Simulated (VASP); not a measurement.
# In2Au (Fm-3m) in VASP: a series of runs

The runs below take In2Au through single point, relaxation of cell and atoms, with r2SCAN.

Everything below comes from runs of VASP 6.6.1. Logs are shortened: lines on timing, memory, paths and dates and some standing lists are left out, and cuts for length are marked.

## Step 1: The cell of the first run

The structure is cubic, space group Fm-3m (No. 225). The conventional cell has a = 6.574 Å, b = 6.574 Å, c = 6.574 Å, α = 90.00°, β = 90.00°, γ = 90.00°. Au (site symmetry m-3m) has 8 In at 2.85 Å within 3.8 Å. In (site symmetry -43m) has 4 Au at 2.85 Å and 6 In at 3.29 Å within 3.8 Å.

## Step 2: Single point, r2SCAN

POSCAR reads:

```
In2Au
1.0
    0.0000000000      3.2869514251      3.2869514251
    3.2869514251      0.0000000000      3.2869514251
    3.2869514251      3.2869514251      0.0000000000
Au In
1 2
Direct
    0.0000000000      0.0000000000      0.0000000000
    0.2500000000      0.2500000000      0.2500000000
    0.7500000000      0.7500000000      0.7500000000
```

INCAR.step1 reads:

```
SYSTEM = In2Au
ALGO = Normal
EDIFF = 1E-4
ENCUT = 520
GGA = PE
ISMEAR = -1
LASPH = .TRUE.
LCHARG = .FALSE.
LREAL = .FALSE.
LWAVE = .TRUE.
NBANDS = 26
NELM = 60
PREC = Accurate
SIGMA = 0.1
```

INCAR.step2 reads:

```
SYSTEM = In2Au
ALGO = Normal
EDIFF = 1E-7
ENCUT = 520
ISIF = 2
ISMEAR = -1
ISTART = 1
LASPH = .TRUE.
LCHARG = .FALSE.
LMIXTAU = .TRUE.
LREAL = .FALSE.
LWAVE = .FALSE.
METAGGA = R2SCAN
NBANDS = 26
NELM = 60
PREC = Accurate
SIGMA = 0.1
```

KPOINTS reads:

```
k-points
0
G
  9 9 9
  0 0 0
```

Potentials or basis: VASP PAW PBE potentials, release 64 (Au, In_d).

Launch:

```bash
$ cat potpaw_PBE.64/Au/POTCAR potpaw_PBE.64/In_d/POTCAR > POTCAR
$ cp INCAR.step1 INCAR
$ mpirun -np 1 vasp_std > vasp.out
$ cp INCAR.step2 INCAR
$ mpirun -np 1 vasp_std > vasp.out
```

OUTCAR:

```text
SYSTEM = In2Au
   EDIFF = 1E-7
   ENCUT = 520
   ISIF = 2
   ISMEAR = -1
   ISTART = 1
   LASPH = .TRUE.
   LREAL = .FALSE.
   METAGGA = R2SCAN
   NELM = 60
   PREC = Accurate

 ion  position               nearest neighbor table
   1  0.000  0.000  0.000-   3 2.85   3 2.85   3 2.85   2 2.85   3 2.85   2 2.85   2 2.85   2 2.85

   2  0.250  0.250  0.250-   1 2.85   1 2.85   1 2.85   1 2.85   3 3.29   3 3.29   3 3.29   3 3.29
                             3 3.29   3 3.29
   3  0.750  0.750  0.750-   1 2.85   1 2.85   1 2.85   1 2.85   2 3.29   2 3.29   2 3.29   2 3.29
                             2 3.29   2 3.29

  LATTYP: Found a face centered cubic cell.
 ALAT       =     6.5739028502

  Lattice vectors:

 A1 = (   0.0000000000,   3.2869514251,   3.2869514251)
 A2 = (   3.2869514251,   0.0000000000,   3.2869514251)
 A3 = (   3.2869514251,   3.2869514251,   0.0000000000)

Analysis of symmetry for initial positions (statically):
=====================================================================
 Subroutine PRICEL returns:
 Original cell was already a primitive cell.

 Routine SETGRP: Setting up the symmetry group for a
 face centered cubic supercell.

 Subroutine GETGRP returns: Found 48 space group operations
 (whereof 48 operations were pure point group operations)
 out of a pool of 48 trial point group operations.

The static configuration has the point symmetry O_h .

Analysis of symmetry for dynamics (positions and initial velocities):
=====================================================================
 Subroutine PRICEL returns:
 Original cell was already a primitive cell.

 Routine SETGRP: Setting up the symmetry group for a
 face centered cubic supercell.

 Subroutine GETGRP returns: Found 48 space group operations
 (whereof 48 operations were pure point group operations)
 out of a pool of 48 trial point group operations.

The dynamic configuration has the point symmetry O_h .

 Subroutine INISYM returns: Found 48 space group operations
 (whereof 48 operations are pure point group operations),
 and found     1 'primitive' translations

----------------------------------------------------------------------------------------

                                     Primitive cell

  volume of cell :      71.0248

  direct lattice vectors                    reciprocal lattice vectors
     0.000000000  3.286951425  3.286951425    -0.152116638  0.152116638  0.152116638
     3.286951425  0.000000000  3.286951425     0.152116638 -0.152116638  0.152116638
     3.286951425  3.286951425  0.000000000     0.152116638  0.152116638 -0.152116638

  length of vectors
     4.648451284  4.648451284  4.648451284     0.263473746  0.263473746  0.263473746

  position of ions in fractional coordinates (direct lattice)
     0.000000000  0.000000000  0.000000000
     0.250000000  0.250000000  0.250000000
     0.750000000  0.750000000  0.750000000

  ion indices of the primitive-cell ions
   primitive index   ion index
                 1           1
                 2           2
                 3           3

----------------------------------------------------------------------------------------

 KPOINTS: k-points

Automatic generation of k-mesh.
 Grid dimensions read from file:
 generate k-points for:    9    9    9

 Generating k-lattice:

  Cartesian coordinates                     Fractional coordinates (reciprocal lattice)
    -0.016901849  0.016901849  0.016901849     0.111111111  0.000000000  0.000000000
     0.016901849 -0.016901849  0.016901849     0.000000000  0.111111111  0.000000000
     0.016901849  0.016901849 -0.016901849     0.000000000  0.000000000  0.111111111

  Length of vectors
     0.029274861  0.029274861  0.029274861

  Shift w.r.t. Gamma in fractional coordinates (k-lattice)
     0.000000000  0.000000000  0.000000000

 Subroutine IBZKPT returns following result:
 ===========================================

 Found     35 irreducible k-points:

 Following reciprocal coordinates:
            Coordinates               Weight
  0.000000  0.000000  0.000000      1.000000
  0.111111  0.000000  0.000000      8.000000
  0.222222  0.000000  0.000000      8.000000
  0.333333  0.000000  0.000000      8.000000
  0.444444  0.000000  0.000000      8.000000
  0.111111  0.111111  0.000000      6.000000
[... 16 lines left out ...]
 -0.333333  0.333333  0.000000     12.000000
  0.444444  0.444444  0.000000      6.000000
 [... further k-points ...]
   k-points           NKPTS =     35   k-points in BZ     NKDIM =     35   number of bands    NBANDS=     26
   number of dos      NEDOS =    301   number of ions     NIONS =      3
   total plane-waves  NPLWV =  46656
   dimension x,y,z NGX =    36 NGY =   36 NGZ =   36
   dimension x,y,z NGXF=    72 NGYF=   72 NGZF=   72
   ions per type =               1   2
   NGX,Y,Z   is equivalent  to a cutoff of  12.87, 12.87, 12.87 a.u.
   NGXF,Y,Z  is equivalent  to a cutoff of  25.75, 25.75, 25.75 a.u.
 SYSTEM =  In2Au
   PREC   = accura    normal or accurate (medium, high low for compatibility)
   ISTART =      1    job   : 0-new  1-cont  2-samecut
   ICHARG =      0    charge: 1-file 2-atom 10-const
   ISPIN  =      1    spin polarized calculation?
   LNONCOLLINEAR =      F non collinear calculations
   LSORBIT =      F    spin-orbit coupling
   LASPH  =      T    aspherical Exc in radial PAW
   ENCUT  =  520.0 eV  38.22 Ry    6.18 a.u.   8.64  8.64  8.64*2*pi/ulx,y,z
   NELM   =     60;   NELMIN=  2; NELMDL=  0     # of ELM steps
   EDIFF  = 0.1E-06   stopping-criterion for ELM
   LREAL  =      F    real-space projection
   EDIFFG = 0.1E-05   stopping-criterion for IOM
   NSW    =      0    number of steps for IOM
   IBRION =     -1    ionic relax: 0-MD 1-quasi-New 2-CG
   NFREE  =      0    steps in history (QN), initial steepest desc. (CG)
   ISIF   =      2    stress and relaxation
   ISYM   =      2    0-nonsym 1-usesym 2-fastsym
   POTIM  = 0.5000    time-step for ionic-motion
   TEBEG  =    0.0;   TEEND  =   0.0 temperature during run
   PSTRESS=    0.0 pullay stress
   NELECT =      37.0000    total number of electrons
   NUPDOWN=      -1.0000    fix difference up-down
   EMIN   =  10.00;   EMAX   =-10.00  energy-range for DOS
   EFERMI =   0.00;   METHOD = LEGACY
   ISMEAR =    -1;   SIGMA  =   0.10  broadening in eV -4-tet -1-fermi 0-gaus
   EFERMI_NEDOS =   21; number of points for ismear=-14 and -15
   IALGO  =     38    algorithm
   IMIX   =      4    mixing-type and parameters
     AMIX     =   0.40;   BMIX     =  1.00
     AMIX_MAG =   1.60;   BMIX_MAG =  1.00
  volume/ion in A,a.u.               =      23.67       159.77
  Fermi-wavevector in a.u.,A,eV,Ry     =   1.317262  2.489264 23.608541  1.735179
  Thomas-Fermi vector in A             =   2.447315
   LORBIT       =      0    0 simple, 1 ext, 2 COOP (PROOUT), +10 PAW based schemes
   METAGGA = R2SCAN    functional components
   LHFCALC =     F    Hartree Fock is set to
   AEXX    =    0.0000 exact exchange contribution
   IVDW    =     0    specifies the selected vdW correction
   LEPSILON=     F    determine dielectric tensor
   LRPA    =     F    only Hartree local field effects (RPA)
 non-spin polarized calculation
  energy-cutoff  :      520.00
  volume of cell :       71.02
 maximum number of plane-waves:      1932
   NGX = 17   NGY = 17   NGZ = 17

 number of electron      37.0000004 magnetization

 Free energy of the ion-electron system (eV)
  ---------------------------------------------------
  ext. energy  EPLUGINS =         0.00000000
  ---------------------------------------------------
  free energy    TOTEN  =       -96.69655276 eV

  energy without entropy =      -96.66395012  energy(sigma->0) =      -96.68025144

 E-fermi :   7.7521     XC(G=0): -11.4257

 val. band max:        7.7322358411   @ k =   0.1111   0.0000   0.0000
 cond. band min:       7.7916657332   @ k =   0.2222   0.2222   0.0000
 fundamental gap:      0.0594298921
 Fermi energy:         7.7520821269

 k-point     1 :       0.0000    0.0000    0.0000
  band No.  band energies     occupation
      1      -7.8004      2.00000
      2      -7.8004      2.00000
      3      -7.6526      2.00000
      4      -7.6526      2.00000
      5      -7.6526      2.00000
      6      -7.3868      2.00000
[... 18 lines left out ...]
     25      13.5583      0.00000
     26      13.5583      0.00000

 k-point     2 :       0.1111    0.0000    0.0000
  band No.  band energies     occupation
      1      -7.7826      2.00000
      2      -7.7826      2.00000
      3      -7.6524      2.00000
      4      -7.6442      2.00000
      5      -7.6442      2.00000
      6      -7.3940      2.00000
[... 18 lines left out ...]
     25      13.6084      0.00000
     26      13.6084      0.00000

 k-point     3 :       0.2222    0.0000    0.0000
  band No.  band energies     occupation
      1      -7.7316      2.00000
      2      -7.7316      2.00000
      3      -7.6453      2.00000
      4      -7.6199      2.00000
      5      -7.6199      2.00000
      6      -7.4153      2.00000
[... 18 lines left out ...]
     25      14.2972      0.00000
     26      14.2972      0.00000

 k-point     4 :       0.3333    0.0000    0.0000
  band No.  band energies     occupation
      1      -7.6537      2.00000
      2      -7.6537      2.00000
      3      -7.6216      2.00000
      4      -7.5828      2.00000
      5      -7.5828      2.00000
      6      -7.4490      2.00000
[... 18 lines left out ...]
     25      15.5146      0.00000
     26      15.5146      0.00000
[... 496 lines left out ...]
      1      -7.6961      2.00000
      2      -7.6853      2.00000
      3      -7.6193      2.00000
      4      -7.5257      2.00000
      5      -7.5104      2.00000
      6      -7.5028      2.00000
[... 18 lines left out ...]
     25      17.2162      0.00000
     26      17.5589      0.00000

 k-point    23 :      -0.3333    0.3333    0.0000
  band No.  band energies     occupation
      1      -7.6552      2.00000
      2      -7.6335      2.00000
      3      -7.6287      2.00000
      4      -7.5616      2.00000
      5      -7.5352      2.00000
      6      -7.4813      2.00000
[... 18 lines left out ...]
     25      16.3090      0.00000
     26      16.8728      0.00000

 k-point    24 :       0.4444    0.4444    0.0000
  band No.  band energies     occupation
      1      -7.7526      2.00000
      2      -7.7332      2.00000
      3      -7.6030      2.00000
      4      -7.5201      2.00000
      5      -7.5201      2.00000
      6      -7.4891      2.00000
[... 18 lines left out ...]
     25      18.4388      0.00000
     26      18.4625      0.00000

 [... further k-points ...]
[... 5 lines left out ...]
  --------------------------------------------------------------------------------------
  -------------------------------------------------------------------------------------
  Total        0.0537301      0.0537301      0.0537301      0.0000000      0.0000000      0.0000000
  in kB        1.2120444      1.2120444      1.2120444      0.0000000      0.0000000      0.0000000
  external PRESSURE =       1.2120444 kB  Pullay stress =       0.0000000 kB

 VOLUME and BASIS-vectors are now :
 -----------------------------------------------------------------------------
  energy-cutoff  :      520.00
  volume of cell :       71.02
      direct lattice vectors                 reciprocal lattice vectors
     0.000000000  3.286951425  3.286951425    -0.152116638  0.152116638  0.152116638
     3.286951425  0.000000000  3.286951425     0.152116638 -0.152116638  0.152116638
     3.286951425  3.286951425  0.000000000     0.152116638  0.152116638 -0.152116638

 POSITION                                       TOTAL-FORCE (eV/Angst)
 -----------------------------------------------------------------------------------
      0.00000      0.00000      0.00000        -0.000000      0.000000     -0.000000
      1.64348      1.64348      1.64348        -0.000000     -0.000000      0.000000
      4.93043      4.93043      4.93043         0.000000      0.000000     -0.000000
 -----------------------------------------------------------------------------------
    total drift:                                0.000000      0.000000      0.000000

  FREE ENERGIE OF THE ION-ELECTRON SYSTEM (eV)
  ---------------------------------------------------
  free  energy   TOTEN  =       -96.6965527596 eV

  energy  without entropy=      -96.6639501220  energy(sigma->0) =      -96.68025144
```

Wall time 4.3 min (1 thread of AMD EPYC 9R14 (Zen 4), shared host); peak memory 0.22 GiB.

Results:

- Free energy: -96.6966 eV
- Pressure: 0.1 GPa
- Band gap on the k mesh: zero (an odd number of electrons rules out a gap without spin polarisation)

Levels at points of the mesh, in eV from the Fermi level:
```tsv
k point	band 15	band 16	band 17	band 18	band 19	band 20	band 21	band 22
(0.00, 0.00, 0.00)	-5.07	-5.07	0.36	3.06	3.06	3.06	3.69	3.69
```

Caveat: the PAW data sets were made with another functional, which shifts forces and pressure a little; spin-orbit coupling is left out, which moves the levels of the heavy elements.

(Continued in part 2 of 2.)

The gap in the log of VASP goes by the Fermi energy; the results here count the filled bands.